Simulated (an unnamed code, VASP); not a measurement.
# HfN: VASP beside the unnamed code, part 2 of 2

One calculation is typed for both programs; each brings its own data sets. How far apart do they land? The cell is taken from a series of runs on this material, whose earlier steps may have relaxed, scaled, displaced or heated it; both programs get it as it stands.

VASP 6.6.1 and the unnamed code.

So far: The starting structure; VASP: zone-centre phonons, LDA.

## (3) the unnamed code: zone-centre phonons, LDA

Level of this step: the unnamed code beside VASP: Kohn-Sham DFT, plane waves, LDA (unnamed code).

The unnamed code runs on its PAW soft_1 files.

The same cell, functional (in two slightly different forms), mesh and smearing now go to the unnamed code, which takes its cutoff from its data sets.

The input, input.yaml:

```yaml
crystal:
  lattice:
    - [0.016533457, 2.2398764947, 2.2320653228]
    - [2.2398764947, 0.016533457, 2.2320653228]
    - [2.2564099517, 2.2564099517, 0.0]
  atoms:
    - { symbol: "N", position: [0.5, 0.5, 0.5] }
    - { symbol: Hf, position: [0.0, 0.0, 0.0] }
kpoints:
  mp_grid: { grid: [16, 16, 16] }
hamiltonian:
  xc: lda
  pseudopotentials: { kind: paw, paw: { folder: soft_1 }, xc_functional: pbe }
scf:
  occupations: { method: methfessel_paxton, width: 0.2 }
output:
  eigenvalues: true
phonons:
  method: dfpt
```

The run is started by

```console
> dft run input.yaml --threads 4 --pin off --max-ram 10240MiB --backend cpu --events-out ev --progress --plain --runs-dir out
```

Numbers of over 12 decimals in the logs are rounded to 6 here.

The program printed:

```text
zone centre: on kpoints.mp_grid the ground state, and the responses unless they are solved on pairs of k-points, stand on 1098 of the mesh's 4096 k-points, reduced under 4 symmetry operations, with k and −k counted as one. Each operation leaves every solved displacement unchanged or reverses it
Engine: dft, aarch64-unknown-linux-gnu
Pseudopotentials: kind: paw
Pseudopotential: N, paw, valence charge 5, recommended cutoff 420 eV (normal), soft_1/N.paw
Pseudopotential: Hf, paw, valence charge 26, recommended cutoff 420 eV (normal), soft_1/Hf.paw
Functional definition: SPW92
  exchange = slater_x
  correlation = pw_c
Crystal: 2 atoms, lattice volume = 22.396 Å³
Basis set: ecut = 420 eV, 435 PW (Γ), exchange–correlation on 48×48×48 points (8 copies of the dense FFT grid, shifted against one another)
Bands: 20, of which v1, the nominal top of the filled ones, is band 16 counted from 1 (15 counted from 0)
Symmetry: 8 space group operations
k-points: 1098 of 4096 (irreducible under 4 space group operations)
Non-local potential: N, projectors of the file, l = 0: 2, l = 1: 2, l = 2: 1
Non-local potential: Hf, projectors of the file, l = 0: 3, l = 1: 2, l = 2: 2, l = 3: 3
PAW form: soft (Blöchl's): semilocal exchange-correlation on the pseudo side does not see the compensation charge
PAW frozen core: N, regenerated for the run's functional, and the local potential with it (the file was generated under x = pbe(κ = 0.804, μ = 0.219515), c = pbe(β = 0.066725))
PAW frozen core: Hf, regenerated for the run's functional, and the local potential with it (the file was generated under x = pbe(κ = 0.804, μ = 0.219515), c = pbe(β = 0.066725))
PAW one-centre angular grid: N, 110 points (default); XC on 64 Gauss nodes
PAW one-centre angular grid: Hf, 590 points (default); XC on 64 Gauss nodes
Initial density: superposition of atomic densities (chi_scale 0.1, normalization cell, long waves kept (reshape's long-wave potential 0.00 eV rms))
Initial wavefunctions: pseudopotential atomic-orbital guess
Functional: x = slater, c = lda
SCF iter   1: F=—  HF=-15855.335307 eV  |F-HF|=—  |Δ(HF+E_count)|=         —  Δρ=4.64e-2  dr2=2.92e-1  ethr=3.10e-3  ⟨swp⟩=4.8  Hψ=94633  notcnv=0
preconditioner: auto → Kerker (q_TF=auto, 2.880 Å⁻¹)  [metal: Δε(μ)=0.005 eV  Ē_g=19.202 eV  σ=0.200 eV  W_gap=0.02  n_scr=14 (ndim 8)  ℏωp=42.3 eV  f_vac=0.000  D(μ)=0.55/eV (n_scr^D=0)]
SCF iter   2: F=—  HF=-15855.291788 eV  |F-HF|=—  |Δ(HF+E_count)|=   4.35e-2  S|Δr|=    0.00e0  Δρ=2.77e-2  dr2=7.70e-2  ethr=9.43e-4  ⟨swp⟩=1.2  Hψ=30998  notcnv=0
SCF iter   3: F=—  HF=-15855.277322 eV  |F-HF|=—  |Δ(HF+E_count)|=   1.45e-2  S|Δr|=    0.00e0  Δρ=7.13e-3  dr2=9.04e-3  ethr=2.48e-4  ⟨swp⟩=1.0  Hψ=21696  notcnv=0
SCF iter   4: F=—  HF=-15855.275258 eV  |F-HF|=—  |Δ(HF+E_count)|=   2.06e-3  S|Δr|=    0.00e0  Δρ=1.74e-3  dr2=5.02e-4  ethr=2.92e-5  ⟨swp⟩=2.9  Hψ=44188  notcnv=0
SCF iter   5: F=—  HF=-15855.275221 eV  |F-HF|=—  |Δ(HF+E_count)|=   3.61e-5  S|Δr|=    0.00e0  Δρ=8.21e-4  dr2=9.96e-5  ethr=1.62e-6  ⟨swp⟩=3.2  Hψ=48145  notcnv=0  defer=1
SCF iter   6: F=—  HF=-15855.275125 eV  |F-HF|=—  |Δ(HF+E_count)|=   9.62e-5  S|Δr|=    0.00e0  Δρ=3.53e-4  dr2=1.88e-5  ethr=3.21e-7  ⟨swp⟩=2.0  Hψ=38314  notcnv=0  defer=1
SCF iter   7: F=—  HF=-15855.275101 eV  |F-HF|=—  |Δ(HF+E_count)|=   2.45e-5  S|Δr|=    0.00e0  Δρ=9.12e-5  dr2=1.28e-6  ethr=6.06e-8  ⟨swp⟩=2.5  Hψ=39132  notcnv=0  defer=1
SCF iter   8: F=—  HF=-15855.275100 eV  |F-HF|=—  |Δ(HF+E_count)|=   7.41e-7  S|Δr|=    0.00e0  Δρ=1.91e-5  dr2=7.86e-8  ethr=4.12e-9  ⟨swp⟩=2.3  Hψ=35097  notcnv=0  defer=1
SCF iter   9: F=—  HF=-15855.275100 eV  |F-HF|=—  |Δ(HF+E_count)|=   3.94e-9  S|Δr|=    0.00e0  Δρ=2.55e-6  dr2=1.19e-9  ethr=2.54e-10  ⟨swp⟩=2.1  Hψ=38961  notcnv=0  defer=1
SCF iter  10: F=—  HF=-15855.275100 eV  |F-HF|=—  |Δ(HF+E_count)|=  1.46e-11  S|Δr|=    0.00e0  Δρ=5.68e-7  dr2=8.11e-11  ethr=3.82e-12  ⟨swp⟩=2.3  Hψ=40092  notcnv=0  defer=1
SCF iter  11: F=-15855.275100 eV  HF=-15855.275100 eV  |F-HF|=1.82e-12  |Δ(HF+E_count)|=  1.46e-11  S|Δr|=    0.00e0  Δρ=9.16e-8  dr2=1.44e-12  ethr=1.00e-12  ⟨swp⟩=7.8  Hψ=123001  notcnv=0
SCF 1 converged in 11 iterations: F = -15855.275100 eV  dr2 = 1.44e-12
  greatest PAW one-centre occupation: 0.998 electrons in one spin orbital (limit 2), on the Hf atom at site 1 (counted from 0), in its partial waves of l = 3
DFPT response loops at Γ: preconditioner auto → Kerker (q_TF=auto, 2.880 Å⁻¹) (partly filled bands, converged f_vac=0.000); β = 1.00, the filter's whole step (`scf.mixing.beta` (0.50) is not read by the response loops under this deck's `scf.mixing.preconditioner`; to damp them name `kerker` or `kerker_dos`, under which they read `scf.mixing.beta`, and type it under 1.00, their step now; both keys bind the ground state too); Broyden in place of MSR1
SCF converged after 11 iterations
Stability not checked: this state was not tested for a lower state beside it, because cold or Methfessel-Paxton smearing, or corrected tetrahedra, fill the levels in a way that the test cannot read (fill_not_monotonic; see scf.lower_state_search)
Free energy (F): -15855.275100 eV
Harris-Foulkes:  -15855.275100 eV  (|F-HF|=1.82e-12)
Internal energy: -15855.274994 eV  (E = F + TS)
E sigma→0 (E₀):  -15855.275073 eV
Entropy (-TS):   -0.000106 eV (-0.053 meV/atom)
Fermi energy:    22.446275 eV
--- Per-component energies (eV) ---
  E_band       = 139.991350
  E_kinetic    = 541.336778
  E_local      = -5876.607312  (includes V_loc(G=0)·N_el)
  E_nonlocal   = 111.354544
  E_hartree    = 2894.100257
  E_xc         = -325.340871
  E_vxc        = -332.792719  (∫ρ·V_xc dr)
  E_paw        = -7575.195462  (= ΣΔE_a)
  E_vpaw       = -91.501423  (= ΣTr[D̂ρ^β])
  E_aug_tail   = 0.001038  (compensation charges beyond the density's cutoff)
  E_ewald      = -5627.461099
  E_core_change = 2.537132  (= ΣΔE_core)
  E_smearing   = -0.000106  (= −TS)
  E_closure    = -0.000000  (closes the sum)
  Σ components = -15855.275100   (vs F -15855.275100, Δ=0.00e0)
--- Band table (eV; the first three rows and the last of 1098) ---
  k-point 0: bands = [... 12 lower, 19.5075, 19.5647, 19.5853, 21.8816, 22.0297, 22.1191, 24.3739, 24.4106]
  k-point 1: bands = [... 12 lower, 19.0971, 19.2854, 19.3280, 22.0406, 22.1788, 22.2618, 24.6955, 24.7258]
  k-point 2: bands = [... 12 lower, 18.1628, 18.6843, 18.7411, 22.3463, 22.5178, 22.6313, 25.5224, 25.5237]
  k-point 1097: bands = [... 12 lower, 17.1260, 18.4661, 18.7991, 18.9097, 26.6198, 28.1235, 28.1361, 28.4016]
--- Phonons (Γ-DFPT): 4 representative perturbations + reference, on 1098 of 4096 k-points (Σ response iterations 12) ---
  k mesh reduced under 4 symmetry operations, with k and −k counted as one. Each operation leaves every solved displacement unchanged or reverses it
  ASR residual: 2.604e-5 → 0.000e0 eV/Å²; symmetrization residual: 1.599e-6 eV/Å²
  ASR residual per site (eV/Å²): 2.60e-5 2.40e-5
  Γ frequencies (cm⁻¹): 0.00 0.00 0.00 505.66 509.05 517.11
  non-analytic LO–TO correction: not included (Born effective charges unavailable; polar crystals: no LO–TO splitting at Γ)
```

Run time: 71 s. Hardware: 4 threads of Arm Neoverse V1, shared host; peak memory 1.7 GiB.

Reading the cycles: dr2 is the Hartree energy of the density residual (eV), the measure of convergence; HF is the Harris–Foulkes estimate of the energy, which meets the free energy F at convergence.

## (4) Comparison

Known differences besides the potentials themselves: the two LDA forms differ slightly; the data sets hold 31 valence electrons in the unnamed code (on its PAW soft_1 files) and 15 in VASP; the cutoff is 420 eV in the unnamed code and 600 eV in VASP; VASP's log shows a relativistic correction to its local exchange, the unnamed code's none. Total energies have different zeros and are not compared.

The two programs side by side:

| quantity | unnamed code | VASP | difference |
| --- | --- | --- | --- |
| optical mode 1 (cm⁻¹) | 505.7 | 509.7 | -0.79 % |
| optical mode 2 (cm⁻¹) | 509.1 | 512.2 | -0.62 % |
| optical mode 3 (cm⁻¹) | 517.1 | 520.5 | -0.66 % |

Modes are paired by rising frequency, not by their patterns, so a pair may set unlike modes beside each other; they are those without the splitting of longitudinal modes.

## (5) Results

```json
{"r.m.s. difference of the optical zone-centre modes, each program's sorted by frequency (zone-centre phonons, LDA)": "3.6 cm⁻¹", "difference in optical mode 1 (zone-centre phonons, LDA)": "-0.8 %"}
```

**Reading.** The r.m.s. difference of the optical zone-centre modes, each program's sorted by frequency is 3.6 cm⁻¹ (zone-centre phonons, LDA). The data sets hold unlike numbers of valence electrons (31 in the unnamed code and 15 in VASP), so part of the differences may come from the potentials. Among the rows given in per cent, the largest difference of the zone-centre phonons, LDA pair is in optical mode 1, -0.8 %. How closely two codes agree says nothing of how well the functional describes the real material.

[Lines on the potential files, build, host, timing and source positions are cut from VASP's logs without a mark.]

[Logs are printed without paths, hosts, clocks, repeated set-up lines and the standing remarks that a program may print on its own settings, such as how far it seeks lower states.]

[Hosts, paths, dates, database ids (printed as entryN), source tags and the programs' standing remarks are cut or masked in the printed files.]

[VASP runs that did not converge can be left out without a line of their own.]
